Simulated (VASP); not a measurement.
# KFeSi under several levels and settings, part 2 of 4

How do the results for KFeSi move with the method? The cell is invented: other elements were put on sites of a known structure type. It may not be a known or stable phase.

VASP 6.6.1, plane waves and PAW; the level of theory is named at each step.

Still holding for the runs below: The cell holds one magnetic atom, so no antiferromagnetic order fits into it. The k-mesh is coarse for a metal.

So far, pressure (GPa): step 2 (rough relaxation of the start cell) -0.0249.

### Step 3. Second relaxation

Level of this step: PBE, spin-polarised from a ferromagnetic start (one magnetic atom a cell); plane waves and PAW (K_sv, Fe, Si); invented cell (VASP).

The basis stayed that of the start cell while the cell moved. A rerun from the cell reached resets it; the error of the finite cutoff stays. The mesh changes with the cell too.

File INCAR:

```
SYSTEM = KFeSi
PREC = Normal
ENCUT = 400
EDIFF = 1E-05
NELM = 60
ISMEAR = -1
SIGMA = 0.05
LREAL = .FALSE.
ALGO = Fast
GGA = PE
NBANDS = 18
ISPIN = 2
MAGMOM = 0 3 0
LMAXMIX = 4
LORBIT = 11
LWAVE = .FALSE.
LCHARG = .FALSE.
IBRION = 2
NSW = 40
ISIF = 3
EDIFFG = -0.04
```

File POSCAR:

```
KFeSi
1.0
    5.3197124235      0.0000000013      0.0000000000
   -2.6598562044      4.6070061058      0.0000000000
    0.0000000000      0.0000000000      2.5479652711
K Fe Si
1 1 1
Direct
    0.3333333300      0.6666666700      0.5000000000
    0.6666666700      0.3333333300      0.0000000000
    0.0000000000      0.0000000000      0.5000000000
```

File KPOINTS:

```
Automatic mesh
0
Gamma
4 4 6
0 0 0
```

Potentials, in the order of the species: K_sv, Fe and Si (PBE family, release 64).

Command:

```sh
> mpirun -np 1 vasp_std
```

Log:

```text
[... set-up lines as in an earlier step ...]
 entering main loop
       N       E                     dE             d eps       ncg     rms          rms(c)
DAV:   1     0.108849133492E+03    0.10885E+03   -0.76070E+03  1152   0.890E+02
DAV:   2    -0.524082415705E+01   -0.11409E+03   -0.10804E+03  1154   0.246E+02
DAV:   3    -0.128741670776E+02   -0.76333E+01   -0.74916E+01  2102   0.600E+01
DAV:   4    -0.130499881413E+02   -0.17582E+00   -0.17503E+00  1528   0.707E+00
DAV:   5    -0.130573762547E+02   -0.73881E-02   -0.73847E-02  1800   0.139E+00    0.186E+01
RMM:   6    -0.250277970379E+02   -0.11970E+02   -0.39825E+01  1170   0.568E+01    0.516E+01
RMM:   7    -0.112546815204E+02    0.13773E+02   -0.14467E+01  1161   0.366E+01    0.537E+00
RMM:   8    -0.112387703040E+02    0.15911E-01   -0.65550E-01  1178   0.478E+00    0.401E+00
RMM:   9    -0.112482286707E+02   -0.94584E-02   -0.19791E-01  1204   0.322E+00    0.216E+00
RMM:  10    -0.112406380580E+02    0.75906E-02   -0.31455E-02  1378   0.106E+00    0.906E-01
RMM:  11    -0.112427091310E+02   -0.20711E-02   -0.70682E-03  1416   0.597E-01    0.621E-01
RMM:  12    -0.112414182373E+02    0.12909E-02   -0.43887E-03  1312   0.480E-01    0.231E-01
RMM:  13    -0.112418757529E+02   -0.45752E-03   -0.13106E-03  1400   0.241E-01    0.137E-01
RMM:  14    -0.112418282265E+02    0.47526E-04   -0.59613E-04  1397   0.111E-01    0.974E-02
RMM:  15    -0.112418506341E+02   -0.22408E-04   -0.25859E-04  1363   0.818E-02    0.634E-02
RMM:  16    -0.112418557663E+02   -0.51322E-05   -0.14211E-04  1271   0.636E-02    0.205E-02
RMM:  17    -0.112418628498E+02   -0.70835E-05   -0.86127E-05  1114   0.374E-02
   1 F= -.11241863E+02 E0= -.11219594E+02  d E =-.112419E+02  mag=     2.6651
 curvature:   0.00 expect dE= 0.000E+00 dE for cont linesearch  0.000E+00
 trial: gam= 0.00000 g(F)=  0.234E-43 g(S)=  0.444E-01 ort = 0.000E+00 (trialstep = 0.100E+01)
 search vector abs. value=  0.444E-01
 bond charge predicted
       N       E                     dE             d eps       ncg     rms          rms(c)
DAV:   1    -0.113543456283E+02   -0.11249E+00   -0.36840E+00  1208   0.139E+01    0.177E+00
RMM:   2    -0.113013041817E+02    0.53041E-01   -0.64794E-02  1180   0.198E+00    0.152E+00
RMM:   3    -0.113293232838E+02   -0.28019E-01   -0.54739E-02  1202   0.223E+00    0.343E+00
RMM:   4    -0.112857236133E+02    0.43600E-01   -0.28809E-02  1172   0.179E+00    0.745E-01
RMM:   5    -0.112819064901E+02    0.38171E-02   -0.38666E-03  1334   0.476E-01    0.346E-01
RMM:   6    -0.112808267254E+02    0.10798E-02   -0.17609E-03  1305   0.288E-01    0.299E-01
RMM:   7    -0.112806051740E+02    0.22155E-03   -0.95204E-04  1311   0.275E-01    0.743E-02
RMM:   8    -0.112806240174E+02   -0.18843E-04   -0.24939E-04  1403   0.101E-01    0.348E-02
RMM:   9    -0.112806300104E+02   -0.59930E-05   -0.75549E-05  1208   0.503E-02
   2 F= -.11280630E+02 E0= -.11252843E+02  d E =-.387672E-01  mag=     2.7142
[...]
3 F= -.11359190E+02 E0= -.11337143E+02  d E =-.117327E+00  mag=     3.0346
[...]
4 F= -.11359195E+02 E0= -.11336685E+02  d E =-.117332E+00  mag=     3.0270
[...]
5 F= -.11359471E+02 E0= -.11337129E+02  d E =-.117608E+00  mag=     3.0311
[...]
6 F= -.11359447E+02 E0= -.11337241E+02  d E =-.117585E+00  mag=     3.0328
[...]
7 F= -.11361038E+02 E0= -.11339252E+02  d E =-.159064E-02  mag=     3.0191
[...]
8 F= -.11361046E+02 E0= -.11339247E+02  d E =-.159878E-02  mag=     3.0190
 curvature:   0.08 expect dE= 0.327E-04 dE for cont linesearch  0.234E-05
 ZBRENT: accuracy reached
 trial: gam= 0.12416 g(F)=  0.192E-43 g(S)=  0.412E-03 ort =-0.279E-03 (trialstep = 0.158E+01)
 search vector abs. value=  0.384E-03
 bond charge predicted
       N       E                     dE             d eps       ncg     rms          rms(c)
DAV:   1    -0.113638777116E+02   -0.28325E-02   -0.88309E-02  1198   0.249E+00    0.445E-01
RMM:   2    -0.113685481659E+02   -0.46705E-02   -0.14325E-02  1160   0.115E+00    0.125E+00
RMM:   3    -0.113614870823E+02    0.70611E-02   -0.62384E-03  1181   0.844E-01    0.136E-01
RMM:   4    -0.113613706241E+02    0.11646E-03   -0.68275E-04  1194   0.198E-01    0.103E-01
RMM:   5    -0.113612854925E+02    0.85132E-04   -0.12759E-04  1284   0.933E-02    0.549E-02
RMM:   6    -0.113612859080E+02   -0.41550E-06   -0.66288E-05  1204   0.554E-02
   9 F= -.11361286E+02 E0= -.11339311E+02  d E =-.239657E-03  mag=     3.0127
 trial-energy change:   -0.000240  1 .order   -0.000457   -0.000598   -0.000315
 step:   3.3506(harm=  3.3506)  dis= 0.00000  next Energy=   -11.361679 (dE=-0.633E-03)
 reached required accuracy - stopping structural energy minimisation
```

The job ended after 42 s (1 MPI rank of AMD EPYC 9R14 (Zen 4), shared host; peak memory 0.12 GiB).

From OUTCAR (step 3):

```text
  LATTYP: Found a hexagonal cell.
 ALAT       =     5.3197124235
 C/A-ratio  =     0.4789667313

The static configuration has the point symmetry D_3h.

 Found     16 irreducible k-points:

   k-points           NKPTS =     16   k-points in BZ     NKDIM =     16   number of bands    NBANDS=     18

   dimension x,y,z NGX =    28 NGY =   28 NGZ =   12
   dimension x,y,z NGXF=    56 NGYF=   56 NGZF=   24

   ENCUT  =  400.0 eV  29.40 Ry    5.42 a.u.   8.68  8.68  4.16*2*pi/ulx,y,z

   NELECT =      21.0000    total number of electrons

 E-fermi :   3.9962

 spin component 1
 k-point     1 :       0.0000    0.0000    0.0000
  band No.  band energies     occupation
    ...
      9       1.9009      1.00000
     10       1.9009      1.00000
     11       2.5670      1.00000
     12       2.5670      1.00000
     13       2.9070      1.00000
     14       7.1883      0.00000
     15       7.1883      0.00000
     16       8.0134      0.00000
     17      11.7913      0.00000
     18      12.6864      0.00000

 k-point     2 :       0.2500   -0.0000    0.0000
  band No.  band energies     occupation
    ...
      8       0.9271      1.00000
      9       1.6628      1.00000
     10       1.8996      1.00000
     11       1.8999      1.00000
     12       2.5610      1.00000
     13       4.7126      0.00000
     14       6.5113      0.00000
     15       7.2505      0.00000
     16       8.2517      0.00000
     17      11.6626      0.00000
    ...

 k-point     3 :       0.5000   -0.0000    0.0000
  band No.  band energies     occupation
    ...
      8       1.0316      1.00000
      9       1.2766      1.00000
     10       1.8983      1.00000
     11       1.8987      1.00000
     12       2.5632      1.00000
     13       4.4653      0.00008
     14       7.2886      0.00000
     15       7.8369      0.00000
     16       9.2876      0.00000
     17      10.8288      0.00000
    ...

 k-point     4 :       0.2500    0.2500    0.0000
  band No.  band energies     occupation
    ...
      8       1.0875      1.00000
      9       1.4193      1.00000
     10       1.7668      1.00000
     11       1.8940      1.00000
     12       1.9028      1.00000
     13       5.2628      0.00000
     14       6.8360      0.00000
     15       8.0362      0.00000
     16       9.2409      0.00000
     17      11.0398      0.00000
    ...

  Total        0.0065684      0.0065684     -0.0804488      0.0000000      0.0000000      0.0000000
  in kB        0.1703750      0.1703750     -2.0867358      0.0000000      0.0000000      0.0000000
  external PRESSURE =      -0.5819953 kB  Pullay stress =       0.0000000 kB

  energy-cutoff  :      400.00
  volume of cell :       61.77
      direct lattice vectors                 reciprocal lattice vectors
     5.086088994  0.000000001  0.000000000     0.196614727  0.113515565  0.000000000
    -2.543044490  4.404682280  0.000000000    -0.000000000  0.227031131  0.000000000
     0.000000000 -0.000000000  2.757172080    -0.000000000 -0.000000000  0.362690456

 POSITION                                       TOTAL-FORCE (eV/Angst)
 -----------------------------------------------------------------------------------
     -0.00000      2.93645      1.37859         0.000000     -0.000000      0.000000
      2.54304      1.46823      0.00000        -0.000000      0.000000      0.000000
      0.00000     -0.00000      1.37859        -0.000000      0.000000      0.000000
 -----------------------------------------------------------------------------------
    total drift:                                0.000016     -0.000009      0.000000

  FREE ENERGIE OF THE ION-ELECTRON SYSTEM (eV)
  ---------------------------------------------------
  free  energy   TOTEN  =       -11.3612859080 eV

  energy  without entropy=      -11.3173356858  energy(sigma->0) =      -11.33931080

 total charge
# of ion       s       p       d       tot
------------------------------------------
    1        1.987   5.591   0.099   7.677
    2        0.371   0.202   6.113   6.685
    3        0.858   0.691   0.000   1.549
--------------------------------------------------
tot          3.216   6.485   6.211  15.911

 magnetization (x)
# of ion       s       p       d       tot
------------------------------------------
    1       -0.004   0.001  -0.007  -0.010
    2        0.027   0.018   2.908   2.953
    3        0.037  -0.004   0.000   0.034
--------------------------------------------------
tot          0.061   0.015   2.901   2.977

[... 2 parts as in an earlier step ...]

[... 11 further parts left out ...]
```

The steps of the relaxation:

| step | energy less that of the first step (eV) | largest force (eV/Å) | pressure (GPa) | volume (Å³) |
| --- | --- | --- | --- | --- |
| 1 | 0.0000 | 0.0000 | 0.19 | 62.45 |
| 2 | -0.0388 | 0.0000 | -0.44 | 62.65 |
| 3 | -0.1173 | 0.0000 | -0.59 | 62.99 |
| 4 | -0.1173 | 0.0000 | -0.67 | 62.98 |
| 5 | -0.1176 | 0.0000 | -0.53 | 62.98 |
| 6 | -0.1176 | 0.0000 | -0.58 | 62.99 |
| 7 | -0.1192 | 0.0000 | -0.08 | 61.93 |
| 8 | -0.1192 | 0.0000 | -0.01 | 61.92 |
| 9 | -0.1194 | 0.0000 | -0.06 | 61.77 |

| conventional cell, symmetrised | before | after | change |
| --- | --- | --- | --- |
| a (Å) | 5.320 | 5.086 | -4.4 % |
| b (Å) | 5.320 | 5.086 | -4.4 % |
| c (Å) | 2.548 | 2.757 | +8.2 % |
| volume (Å³/atom) | 20.82 | 20.59 | -1.1 % |

Final coordinates:

```xyz
3
Lattice="5.0861 0.0000 0.0000 -2.5430 4.4047 0.0000 0.0000 0.0000 2.7572" Properties=species:S:1:pos:R:3 pbc="T T T"
K     0.0000    2.9365    1.3786
Fe    2.5430    1.4682    0.0000
Si    0.0000    0.0000    1.3786
```

Numbers from this step:

```
irreducible k-points                              : 16
free energy (TOTEN)                               : -11.36 eV
energy at zero smearing                           : -11.34 eV
Fermi energy                                      : 3.996 eV
pressure                                          : -0.05820 GPa
moment of the cell, from the last line of the log : 3.013 μB
SCF cycles over all ionic steps                   : 77
```

Spin moment in the PAW sphere by atom:

| atom | spin moment in the PAW sphere (μB) |
| --- | --- |
| K1 | -0.01 |
| Fe2 | 2.95 |
| Si3 | 0.03 |

It ends with forces that vanish by symmetry and a pressure of -0.06 GPa.

(Part 2 of 4 ends here.)

[Lines on the potential files, build, host, timing and source positions are cut from VASP's logs without a mark.]

[Logs are printed without paths, hosts, clocks, repeated set-up lines and the standing remarks that a program may print on its own settings, such as how far it seeks lower states.]

[Hosts, paths, dates, database ids (printed as entryN), source tags and the programs' standing remarks are cut or masked in the printed files.]

[A measured line is paired with the nearest computed mode of its activity, which favours agreement.]

[In band tables of VASP the shares of atoms and orbitals are scaled to a sum of 1 inside the atoms' spheres.]
